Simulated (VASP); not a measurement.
Wanted: the native input for a VASP 6.6.1 run.

* Task: single point
* Functional: PBEsol
* Potentials or basis: VASP PAW PBE potentials, release 64 (Y_sv, Au)
* Cutoff: 520 eV
* k mesh: 7 × 7 × 7
* Occupations: gaussian, width 0.1 eV
* Spin: no spin polarisation
* Dipole correction: no
* Further INCAR settings: ALGO = Normal; EDIFF = 1e-07; NBANDS = 18

The structure of YAu lies in POSCAR:

```
YAu
1.0
    3.5590000000      0.0000000000      0.0000000000
    0.0000000000      3.5590000000      0.0000000000
    0.0000000000      0.0000000000      3.5590000000
Y Au
1 1
Direct
    0.5000000000      0.5000000000      0.5000000000
    0.0000000000      0.0000000000      0.0000000000
```

The input as run:

INCAR

```
  ALGO = Normal
  EDIFF = 1E-7
  ENCUT = 520
  GGA = PS
  ISIF = 2
  ISMEAR = 0
  LASPH = True
  LCHARG = False
  LREAL = False
  LWAVE = False
  NBANDS = 18
  NELM = 60
  PREC = Accurate
  SIGMA = 0.1
```

KPOINTS

```
k-points
0
Gamma
  7 7 7
```

Potentials or basis: VASP PAW PBE potentials, release 64 (Y_sv, Au).

Command:

```sh
$ cat potpaw_PBE.64/Y_sv/POTCAR potpaw_PBE.64/Au/POTCAR > POTCAR
$ mpirun -np 1 vasp_std > vasp.out
```

It gave:

```yaml
Pressure: -0.8 GPa
Band_gap_on_the_k_mesh: zero (bands 11 and 12 overlap by 2.34 eV)
```

Caveat: the PAW data sets were made with another functional, which shifts forces and pressure a little; spin-orbit coupling is left out, which moves the levels of the heavy elements.

Wall time 9.1 s on 1 thread of Intel(R) Xeon(R) 6975P-C (Granite Rapids), with other jobs on the host, peak memory 0.18 GiB.
